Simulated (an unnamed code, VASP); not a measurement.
# Cross-check of Ga8Sb5P3 (GaP0.40Sb0.60, zinc blende) between VASP and the unnamed code, part 3 of 3

One calculation is typed for both programs; each brings its own data sets. How far apart do they land? The cell is invented: As first built, before any earlier steps moved the atoms or strained the cell (in the runner's words): 1x2x2 conventional cells of the GaSb type (32 atoms: 6 P, 16 Ga, 10 Sb); Sb/P share their sites, the best of 600 random draws by like-pair counts in two shells; start lattice by linear mixing of the end members' cells; atoms moved at random by 0.02 A. It may not be a known or stable phase. Of the first pair: The structure shown is the end of the unnamed-code relaxation below.

VASP 6.6.1 and the unnamed code.

So far. Step 3 (VASP: single point, PBE, relaxed cell): The run ends at a pressure of 0.05 GPa, with forces up to 0.016 eV/Å. Step 6 (VASP: single point, PBEsol, start cell, pair 2): The run ends at a pressure of 1.46 GPa, with forces up to 2.1 eV/Å.

### Step 9. VASP: single point, PBEsol, relaxed cell, pair 3

Level of this step: PBEsol; plane waves and PAW (P, Ga_d, Sb); invented cell (VASP).

The same cell, functional, mesh and smearing now go to VASP, with its own data sets.

INCAR reads:

```
SYSTEM = Ga8Sb5P3
PREC = Accurate
ENCUT = 500
EDIFF = 1E-06
NELM = 120
ISMEAR = -1
SIGMA = 0.01
LREAL = Auto
ALGO = Normal
GGA = PS
NBANDS = 168
LORBIT = 11
LWAVE = .FALSE.
LCHARG = .FALSE.
ISIF = 2
ISYM = 0
LASPH = .TRUE.
GGA_COMPAT = .FALSE.
EFERMI = MIDGAP
KPAR = 4
```

POSCAR reads:

```
Ga8Sb5P3
1.0
    5.8394000000     -0.0006540000      0.0004530000
   -0.0013070000     11.7150000000     -0.0097650000
    0.0009070000     -0.0097650000     11.7151340000
P Ga Sb
6 16 10
Direct
    0.7494400000      0.1173700000      0.1250500000
    0.7506600000      0.3754200000      0.3747900000
    0.2490500000      0.8774900000      0.1148800000
    0.2488800000      0.6353300000      0.8727500000
    0.7494900000      0.6250900000      0.6328300000
    0.7486800000      0.8678900000      0.8823200000
    0.9792400000      0.9888500000      0.0083800000
    0.9592200000      0.2487000000      0.2486100000
    0.4924900000      0.9980200000      0.2283500000
    0.5214200000      0.2390000000      0.0105100000
    0.0103200000      0.9985000000      0.4997000000
    0.0101800000      0.2506200000      0.7515900000
    0.5221900000      0.9873000000      0.7629800000
    0.5128700000      0.2606500000      0.4894400000
    0.0308100000      0.5119300000      0.9904600000
    0.0305600000      0.7599500000      0.2382100000
    0.5178800000      0.4914300000      0.2589900000
    0.4773800000      0.7589900000      0.9911600000
    0.9594000000      0.5014500000      0.5016200000
    0.9791900000      0.7418800000      0.7613000000
    0.4925900000      0.5219300000      0.7523300000
    0.5214700000      0.7395500000      0.5111500000
    0.2505300000      0.1276000000      0.3657200000
    0.2490800000      0.3720100000      0.1271600000
    0.2506900000      0.1164800000      0.8832700000
    0.2509800000      0.3844700000      0.6226500000
    0.7484200000      0.1247100000      0.6254700000
    0.7496900000      0.3813100000      0.8763400000
    0.2485800000      0.6231600000      0.3781900000
    0.7506000000      0.6298000000      0.1204100000
    0.7495400000      0.8739400000      0.3689700000
    0.2510300000      0.8668600000      0.6337600000
```

KPOINTS reads:

```
Points of the shifted mesh
12
Reciprocal
 0.0000000000  0.2500000000  0.2500000000 1
 0.0000000000  0.2500000000  0.7500000000 1
 0.0000000000  0.7500000000  0.2500000000 1
 0.0000000000  0.7500000000  0.7500000000 1
 0.3333333333  0.2500000000  0.2500000000 1
 0.3333333333  0.2500000000  0.7500000000 1
 0.3333333333  0.7500000000  0.2500000000 1
 0.3333333333  0.7500000000  0.7500000000 1
 0.6666666667  0.2500000000  0.2500000000 1
 0.6666666667  0.2500000000  0.7500000000 1
 0.6666666667  0.7500000000  0.2500000000 1
 0.6666666667  0.7500000000  0.7500000000 1
```

Potentials, in the order of the species: P, Ga_d and Sb (PBE family, release 64).

On the command line:

```
$ mpirun -np 4 vasp_std
```

What it wrote:

```text
[banner, memory and clock lines left out]
running    4 mpi-ranks, on    1 nodes
[...]
[... a notice as in an earlier step ...]

|                                                                             |
|           W    W    AA    RRRRR   N    N  II  N    N   GGGG   !!!           |
|           W    W   A  A   R    R  NN   N  II  NN   N  G    G  !!!           |
|           W    W  A    A  R    R  N N  N  II  N N  N  G       !!!           |
|           W WW W  AAAAAA  RRRRR   N  N N  II  N  N N  G  GGG   !            |
|           WW  WW  A    A  R   R   N   NN  II  N   NN  G    G                |
|           W    W  A    A  R    R  N    N  II  N    N   GGGG   !!!           |
|                                                                             |
|     Inconsistent Bravais lattice types found for crystalline and            |
|     reciprocal lattice:                                                     |
|                                                                             |
[...]
|                                                                             |
|     Suggested SOLUTIONS:                                                    |
|      ) Refine the lattice parameters of your structure,                     |
|      ) and/or try changing SYMPREC.                                         |
|                                                                             |

 LDA part: xc-table for (Slater+PW92), standard interpolation
 POSCAR, INCAR and KPOINTS ok, starting setup
[...]
entering main loop
       N       E                     dE             d eps       ncg     rms          rms(c)
DAV:   1     0.325106483107E+04    0.32511E+04   -0.11298E+05  4064   0.226E+03
DAV:   2     0.623365011567E+03   -0.26277E+04   -0.25581E+04  4160   0.645E+02
DAV:   3    -0.592495057722E+02   -0.68261E+03   -0.63790E+03  4784   0.219E+02
DAV:   4    -0.136313409872E+03   -0.77064E+02   -0.74844E+02  4720   0.676E+01
[...]
DAV:  15    -0.139705211095E+03   -0.99480E-05   -0.48300E-05  4552   0.673E-02    0.578E-03
DAV:  16    -0.139705213080E+03   -0.19853E-05   -0.23130E-05  5416   0.285E-02    0.636E-03
DAV:  17    -0.139705213003E+03    0.77387E-07   -0.36856E-06  3416   0.137E-02
   1 F= -.13970521E+03 E0= -.13970521E+03  d E =-.452074E-12
```

From OUTCAR (step 9):

```text
  Total        0.4380865      0.4154481      0.4322049     -0.0026637      0.0530080      0.0190523
  in kB        0.8758162      0.8305578      0.8640578     -0.0053252      0.1059729      0.0380892
  external PRESSURE =       0.8568106 kB  Pullay stress =       0.0000000 kB

 POSITION                                       TOTAL-FORCE (eV/Angst)
 -----------------------------------------------------------------------------------
      4.37624      1.37328      1.46417        -0.007999     -0.002060      0.010263
      4.38325      4.39389      4.38739        -0.005934     -0.006429     -0.001123
      1.45326     10.27851      1.33738         0.000482      0.002957     -0.003137
      1.45327      7.43421     10.21829        -0.002506      0.005273     -0.004764
      4.37633      7.31626      7.40792        -0.008209     -0.004830      0.001781
      4.37151     10.15823     10.32836        -0.003190     -0.002866      0.009035
      5.71689     11.58366      0.08896         0.001274     -0.004958      0.002763
      5.60117      2.91047      2.91051        -0.007059      0.006555     -0.007544
      2.87475     11.68925      2.66563         0.001215     -0.001983     -0.012094
      3.04448      2.79944      0.12103         0.009747     -0.010497      0.014984
      0.05941     11.69254      5.84431        -0.001259      0.002188     -0.002446
      0.05980      2.92867      8.80253        -0.000255      0.001534      0.000085
      3.04868     11.55843      8.92901         0.003491     -0.015455      0.013435
      2.99496      3.04840      5.73154         0.009354      0.009429     -0.007397
[...]
-----------------------------------------------------------------------------------
    total drift:                               -0.003835     -0.000705      0.011058

  FREE ENERGIE OF THE ION-ELECTRON SYSTEM (eV)
  ---------------------------------------------------
  free  energy   TOTEN  =      -139.7052130029 eV

  energy  without entropy=     -139.7052130029  energy(sigma->0) =     -139.70521300

[... 1 part as in an earlier step ...]

[... 2 further parts left out ...]
[key lines of the parts left out:]
E-fermi :   5.3552
```

The run ends at a pressure of 0.09 GPa, with forces up to 0.024 eV/Å.

### Step 10. Comparison

What differs besides the data sets and the points named for the pairs above, as far as they apply: the data sets hold 388 valence electrons in the unnamed code (on its default PAW (the set named soft_2) files) and 288 in VASP; the cutoff is 420 eV in the unnamed code and 500 eV in VASP (PREC = Accurate, projectors in real space). Total energies have different zeros and are not compared.

Both answers:

```
              quantity  unnamed  VASP  difference
        pressure (GPa)    0.00   0.09       -0.08
gap on the k mesh (eV)   0.546  0.540      +0.005
```

The largest component of a force difference here is 15 meV/Å. A gap on the mesh is an upper bound, since the band edges may lie between its points.

### Step 11. What came out

```json
{
  "difference in gap on the k mesh (single point, PBE, relaxed cell)": "0.0074 eV",
  "r.m.s. force difference (single point, PBEsol, start cell, pair 2)": "1.0 % of the r.m.s. force",
  "difference in gap on the k mesh (single point, PBEsol, relaxed cell, pair 3)": "0.0052 eV",
  "r.m.s. force difference (single point, PBEsol, relaxed cell, pair 3)": "6.1 meV/Å"
}
```

**Reading.** The r.m.s. force difference is 6.1 meV/Å (single point, PBEsol, relaxed cell, pair 3), within the 12 meV/Å picked in this series as the mark of a large difference. The data sets hold unlike numbers of valence electrons (388 in the unnamed code and 288 in VASP), so part of the differences may come from the potentials. How closely two codes agree says nothing of how well the functional describes the real material.

[Lines on the potential files, build, host, timing and source positions are cut from VASP's logs without a mark.]

[Logs are printed without paths, hosts, clocks, repeated set-up lines and the standing remarks that a program may print on its own settings, such as how far it seeks lower states.]

[Hosts, paths, dates, database ids (printed as entryN), source tags and the programs' standing remarks are cut or masked in the printed files.]

[VASP runs that did not converge can be left out without a line of their own.]
